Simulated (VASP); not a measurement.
# SbPd (P6_3/mmc) in VASP: notebook, part 2 of 3

VASP 6.6.1.

### 3 Single point, PBEsol (18.34 Å³/atom)

This run uses another cell than the first one, of 18.34 Å³/atom.

The input, INCAR:

```
PREC = Accurate ; ENCUT = 520
EDIFF = 1E-7 ; ISMEAR = 0
SIGMA = 0.1 ; LREAL = F
LASPH = T ; NELM = 100
ALGO = Normal ; ISIF = 2
LWAVE = F ; LCHARG = F
GGA = PS ; NBANDS = 23
```

The input, KPOINTS:

```
Automatic mesh
0
Gamma
  12 12 8
```

The input, POSCAR:

```
SbPd
1.0
    3.9589537211      0.0000000000      0.0000000000
   -1.9794768606      3.4285544949      0.0000000000
    0.0000000000      0.0000000000      5.4059893615
Sb Pd
2 2
Direct
    0.3333333333      0.6666666667      0.2500000000
    0.6666666667      0.3333333333      0.7500000000
    0.0000000000      0.0000000000      0.0000000000
    0.0000000000      0.0000000000      0.5000000000
```

Potentials or basis: VASP PAW PBE potentials, release 64 (Sb, Pd).

On the command line:

```
> cat potpaw_PBE.64/Sb/POTCAR potpaw_PBE.64/Pd/POTCAR > POTCAR
> mpirun -np 1 vasp_std > vasp.out
```

OUTCAR:

```text
PREC = Accurate
   ENCUT = 520
   EDIFF = 1E-7
   ISMEAR = 0
   LREAL = F
   LASPH = T
   NELM = 100
   ISIF = 2
   GGA = PS

 ion  position               nearest neighbor table
   1  0.333  0.667  0.250-   3 2.66   4 2.66   3 2.66   4 2.66   3 2.66   4 2.66   2 3.54   2 3.54
                             2 3.54   2 3.54   2 3.54   2 3.54
   2  0.667  0.333  0.750-   3 2.66   4 2.66   3 2.66   4 2.66   3 2.66   4 2.66   1 3.54   1 3.54
                             1 3.54   1 3.54   1 3.54   1 3.54
   3  0.000  0.000  0.000-   1 2.66   2 2.66   2 2.66   1 2.66   2 2.66   1 2.66   4 2.70   4 2.70

   4  0.000  0.000  0.500-   1 2.66   2 2.66   2 2.66   1 2.66   2 2.66   1 2.66   3 2.70   3 2.70

  LATTYP: Found a hexagonal cell.
 ALAT       =     3.9589537211
 C/A-ratio  =     1.3655096125

  Lattice vectors:

 A1 = (   3.9589537211,   0.0000000000,   0.0000000000)
 A2 = (  -1.9794768606,   3.4285544949,   0.0000000000)
 A3 = (   0.0000000000,   0.0000000000,   5.4059893615)

Analysis of symmetry for initial positions (statically):
=====================================================================
 Subroutine PRICEL returns:
 Original cell was already a primitive cell.

 Routine SETGRP: Setting up the symmetry group for a
 hexagonal supercell.

 Subroutine GETGRP returns: Found 24 space group operations
 (whereof 12 operations were pure point group operations)
 out of a pool of 24 trial point group operations.

The static configuration has the point symmetry D_3d.
 The point group associated with its full space group is D_6h.

Analysis of symmetry for dynamics (positions and initial velocities):
=====================================================================
 Subroutine PRICEL returns:
 Original cell was already a primitive cell.

 Routine SETGRP: Setting up the symmetry group for a
 hexagonal supercell.

 Subroutine GETGRP returns: Found 24 space group operations
 (whereof 12 operations were pure point group operations)
 out of a pool of 24 trial point group operations.

The dynamic configuration has the point symmetry D_3d.
 The point group associated with its full space group is D_6h.

 Subroutine INISYM returns: Found 24 space group operations
 (whereof 12 operations are pure point group operations),
 and found     1 'primitive' translations

----------------------------------------------------------------------------------------

                                     Primitive cell

  volume of cell :      73.3781

  direct lattice vectors                    reciprocal lattice vectors
     3.958953721  0.000000000  0.000000000     0.252591990  0.145834054  0.000000000
    -1.979476861  3.428554495  0.000000000     0.000000000  0.291668107  0.000000000
     0.000000000  0.000000000  5.405989361     0.000000000  0.000000000  0.184980016

  length of vectors
     3.958953721  3.958953721  5.405989361     0.291668107  0.291668107  0.184980016

  position of ions in fractional coordinates (direct lattice)
     0.333333333  0.666666667  0.250000000
     0.666666667  0.333333333  0.750000000
     0.000000000  0.000000000  0.000000000
     0.000000000  0.000000000  0.500000000

[... 28 lines left out ...]
 Subroutine IBZKPT returns following result:
 ===========================================

 Found     95 irreducible k-points:

 Following reciprocal coordinates:
            Coordinates               Weight
  0.000000  0.000000  0.000000      1.000000
  0.083333  0.000000  0.000000      6.000000
  0.166667  0.000000  0.000000      6.000000
  0.250000  0.000000  0.000000      6.000000
  0.333333  0.000000  0.000000      6.000000
  0.416667  0.000000  0.000000      6.000000
[... 16 lines left out ...]
  0.250000  0.000000  0.125000     12.000000
  0.333333  0.000000  0.125000     12.000000
 [... further k-points ...]
   k-points           NKPTS =     95   k-points in BZ     NKDIM =     95   number of bands    NBANDS=     23
   number of dos      NEDOS =    301   number of ions     NIONS =      4
   total plane-waves  NPLWV =  36000
   dimension x,y,z NGX =    30 NGY =   30 NGZ =   40
   dimension x,y,z NGXF=    60 NGYF=   60 NGZF=   80
   ions per type =               2   2
   NGX,Y,Z   is equivalent  to a cutoff of  12.60, 12.60, 12.30 a.u.
   NGXF,Y,Z  is equivalent  to a cutoff of  25.20, 25.20, 24.60 a.u.
 SYSTEM =  unknown system
   PREC   = accura    normal or accurate (medium, high low for compatibility)
   ISTART =      0    job   : 0-new  1-cont  2-samecut
   ICHARG =      2    charge: 1-file 2-atom 10-const
   ISPIN  =      1    spin polarized calculation?
   LNONCOLLINEAR =      F non collinear calculations
   LSORBIT =      F    spin-orbit coupling
   LASPH  =      T    aspherical Exc in radial PAW
   ENCUT  =  520.0 eV  38.22 Ry    6.18 a.u.   7.36  7.36 10.05*2*pi/ulx,y,z
   NELM   =    100;   NELMIN=  2; NELMDL= -5     # of ELM steps
   EDIFF  = 0.1E-06   stopping-criterion for ELM
   LREAL  =      F    real-space projection
   EDIFFG = 0.1E-05   stopping-criterion for IOM
   NSW    =      0    number of steps for IOM
   IBRION =     -1    ionic relax: 0-MD 1-quasi-New 2-CG
   NFREE  =      0    steps in history (QN), initial steepest desc. (CG)
   ISIF   =      2    stress and relaxation
   ISYM   =      2    0-nonsym 1-usesym 2-fastsym
   POTIM  = 0.5000    time-step for ionic-motion
   TEBEG  =    0.0;   TEEND  =   0.0 temperature during run
   PSTRESS=    0.0 pullay stress
   NELECT =      30.0000    total number of electrons
   NUPDOWN=      -1.0000    fix difference up-down
   EMIN   =  10.00;   EMAX   =-10.00  energy-range for DOS
   EFERMI =   0.00;   METHOD = LEGACY
   ISMEAR =     0;   SIGMA  =   0.10  broadening in eV -4-tet -1-fermi 0-gaus
   EFERMI_NEDOS =   21; number of points for ismear=-14 and -15
   IALGO  =     38    algorithm
   IMIX   =      4    mixing-type and parameters
     AMIX     =   0.40;   BMIX     =  1.00
     AMIX_MAG =   1.60;   BMIX_MAG =  1.00
  volume/ion in A,a.u.               =      18.34       123.80
  Fermi-wavevector in a.u.,A,eV,Ry     =   1.215047  2.296106 20.086810  1.476339
  Thomas-Fermi vector in A             =   2.350447
   LORBIT       =      0    0 simple, 1 ext, 2 COOP (PROOUT), +10 PAW based schemes
   GGA     = PS    functional components
   LHFCALC =     F    Hartree Fock is set to
   AEXX    =    0.0000 exact exchange contribution
   IVDW    =     0    specifies the selected vdW correction
   LEPSILON=     F    determine dielectric tensor
   LRPA    =     F    only Hartree local field effects (RPA)
 non-spin polarized calculation
 Gauss-broadening in eV      SIGMA  =   0.10
  energy-cutoff  :      520.00
  volume of cell :       73.38
 maximum number of plane-waves:      2000
 NGX is ok and might be reduce to    30
   NGX = 15   NGY = 15   NGZ = 21

 number of electron      29.9999990 magnetization

 Free energy of the ion-electron system (eV)
  ---------------------------------------------------
  ext. energy  EPLUGINS =         0.00000000
  ---------------------------------------------------
  free energy    TOTEN  =       -22.61035443 eV

  energy without entropy =      -22.60405189  energy(sigma->0) =      -22.60720316

 E-fermi :  11.0488     XC(G=0): -11.9610

 val. band max:       11.0257163854   @ k =   0.3333   0.0000   0.3750
 cond. band min:      11.0634574909   @ k =   0.1667   0.0833   0.2500
 fundamental gap:      0.0377411054
 Fermi energy:        11.0487786096

 k-point     1 :       0.0000    0.0000    0.0000
  band No.  band energies     occupation
      1      -1.9921      2.00000
      2       1.9586      2.00000
      3       4.0704      2.00000
      4       5.0103      2.00000
      5       5.0103      2.00000
      6       5.4500      2.00000
[... 613 lines left out ...]
     22      18.3609      0.00000
     23      19.8266      0.00000

 [... further k-points ...]

------------------------ aborting loop because EDIFF is reached ----------------------------------------

  FORCE on cell =-STRESS in cart. coord.  units (eV):
  Direction    XX          YY          ZZ          XY          YZ          ZX
  --------------------------------------------------------------------------------------
  -------------------------------------------------------------------------------------
  Total        6.6323314      6.6323314      6.6054603     -0.0000000      0.0000000     -0.0000000
  in kB      144.8138615    144.8138615    144.2271436     -0.0000000      0.0000000     -0.0000000
  external PRESSURE =     144.6182889 kB  Pullay stress =       0.0000000 kB

 VOLUME and BASIS-vectors are now :
 -----------------------------------------------------------------------------
  energy-cutoff  :      520.00
  volume of cell :       73.38
      direct lattice vectors                 reciprocal lattice vectors
     3.958953721  0.000000000  0.000000000     0.252591990  0.145834054  0.000000000
    -1.979476861  3.428554495  0.000000000     0.000000000  0.291668107  0.000000000
     0.000000000  0.000000000  5.405989361     0.000000000  0.000000000  0.184980016

 POSITION                                       TOTAL-FORCE (eV/Angst)
 -----------------------------------------------------------------------------------
     -0.00000      2.28570      1.35150         0.000000      0.000000      0.000000
      1.97948      1.14285      4.05449        -0.000000     -0.000000      0.000000
      0.00000      0.00000      0.00000         0.000000      0.000000      0.000000
      0.00000      0.00000      2.70299         0.000000      0.000000      0.000000
 -----------------------------------------------------------------------------------
    total drift:                                0.000000     -0.000000      0.000000

  FREE ENERGIE OF THE ION-ELECTRON SYSTEM (eV)
  ---------------------------------------------------
  free  energy   TOTEN  =       -22.6103544301 eV

  energy  without entropy=      -22.6040518918  energy(sigma->0) =      -22.60720316
```

OSZICAR:

```text
N       E                     dE             d eps       ncg     rms          rms(c)
DAV:   1     0.172712220008E+03    0.17271E+03   -0.12656E+04  4370   0.116E+03
DAV:   2    -0.168642477945E+02   -0.18958E+03   -0.18008E+03  4986   0.251E+02
DAV:   3    -0.230895545049E+02   -0.62253E+01   -0.61321E+01  5252   0.489E+01
DAV:   4    -0.231599212635E+02   -0.70367E-01   -0.70326E-01  4958   0.546E+00
DAV:   5    -0.231614741663E+02   -0.15529E-02   -0.15529E-02  5414   0.855E-01    0.132E+01
DAV:   6    -0.227544942380E+02    0.40698E+00   -0.16482E+00  4727   0.119E+01    0.640E+00
DAV:   7    -0.226480709105E+02    0.10642E+00   -0.29308E-01  4587   0.541E+00    0.373E+00
DAV:   8    -0.226109222359E+02    0.37149E-01   -0.91037E-02  4951   0.254E+00    0.232E-01
DAV:   9    -0.226105145261E+02    0.40771E-03   -0.26594E-03  4930   0.338E-01    0.165E-01
DAV:  10    -0.226103649673E+02    0.14956E-03   -0.76564E-04  4636   0.172E-01    0.430E-02
DAV:  11    -0.226103546153E+02    0.10352E-04   -0.31579E-05  5357   0.434E-02    0.172E-02
DAV:  12    -0.226103553468E+02   -0.73149E-06   -0.16506E-06  4790   0.819E-03    0.721E-03
DAV:  13    -0.226103545003E+02    0.84645E-06   -0.52991E-07  4979   0.566E-03    0.200E-03
DAV:  14    -0.226103544301E+02    0.70199E-07   -0.67305E-08  2731   0.164E-03
   1 F= -.22610354E+02 E0= -.22607203E+02  d E =-.630254E-02
```

Wall time 69 s (1 thread of AMD EPYC 9R45 (Zen 5), shared host); peak memory 0.25 GiB.

What came out:

```
Free energy            : -22.6104 eV
Pressure               : 14.5 GPa
Band gap on the k mesh : zero (bands 15 and 16 overlap by 4.58 eV)
```

Caveat: the cell stands under pressure; the PAW data sets were made with another functional, which shifts forces and pressure a little; spin-orbit coupling is left out, which moves the levels of the heavy elements.

### 4 Single point, PBEsol (18.95 Å³/atom)

This run uses another cell than the first one, of 18.95 Å³/atom.

The input, INCAR:

```
ALGO = Normal
EDIFF = 1E-7
ENCUT = 520
GGA = PS
ISIF = 2
ISMEAR = 0
LASPH = True
LCHARG = True
LELF = True
LREAL = False
LVHAR = True
LWAVE = False
NBANDS = 23
NELM = 80
PREC = Accurate
SIGMA = 0.1
```

The input, KPOINTS:

```
k-points
0
Gamma
  12 12 8
```

The input, POSCAR:

```
SbPd
1.0
    4.0042148017      0.0000000000      0.0000000000
   -2.0021074008      3.4677517405      0.0000000000
    0.0000000000      0.0000000000      5.4586816204
Sb Pd
2 2
Direct
    0.3333333333      0.6666666667      0.2500000000
    0.6666666667      0.3333333333      0.7500000000
    0.0000000000      0.0000000000      0.0000000000
    0.0000000000      0.0000000000      0.5000000000
```

On the command line:

```
> cat potpaw_PBE.64/Sb/POTCAR potpaw_PBE.64/Pd/POTCAR > POTCAR
> mpirun -np 1 vasp_std > vasp.out
```

Wall time 77 s (1 thread of AMD EPYC 9R45 (Zen 5), shared host); peak memory 0.26 GiB.

The run converged. Its results:

```yaml
Free_energy: -22.7842 eV
Pressure: 8.7 GPa
Band_gap_on_the_k_mesh: zero (bands 15 and 16 overlap by 4.40 eV)
```

Levels at points of the mesh, in eV from the Fermi level:
| k point | band 12 | band 13 | band 14 | band 15 | band 16 | band 17 | band 18 | band 19 |
| --- | --- | --- | --- | --- | --- | --- | --- | --- |
| (0.00, 0.00, 0.00) | -2.60 | -0.09 | 0.51 | 0.51 | 2.79 | 2.96 | 3.33 | 3.33 |
| (0.50, 0.00, 0.00) | -2.76 | -2.62 | -2.57 | -2.55 | -0.63 | 1.65 | 4.28 | 4.37 |
| (0.00, 0.00, 0.50) | -3.69 | -0.49 | -0.49 | 2.41 | 2.41 | 2.41 | 2.41 | 5.33 |
| (0.50, 0.00, 0.50) | -3.37 | -3.01 | -3.01 | 0.37 | 0.37 | 2.01 | 2.01 | 4.62 |

Caveat: the cell stands under pressure; the PAW data sets were made with another functional, which shifts forces and pressure a little; spin-orbit coupling is left out, which moves the levels of the heavy elements.

(Part 2 of 3 ends here.)

The gap in the log of VASP goes by the Fermi energy; the results here count the filled bands.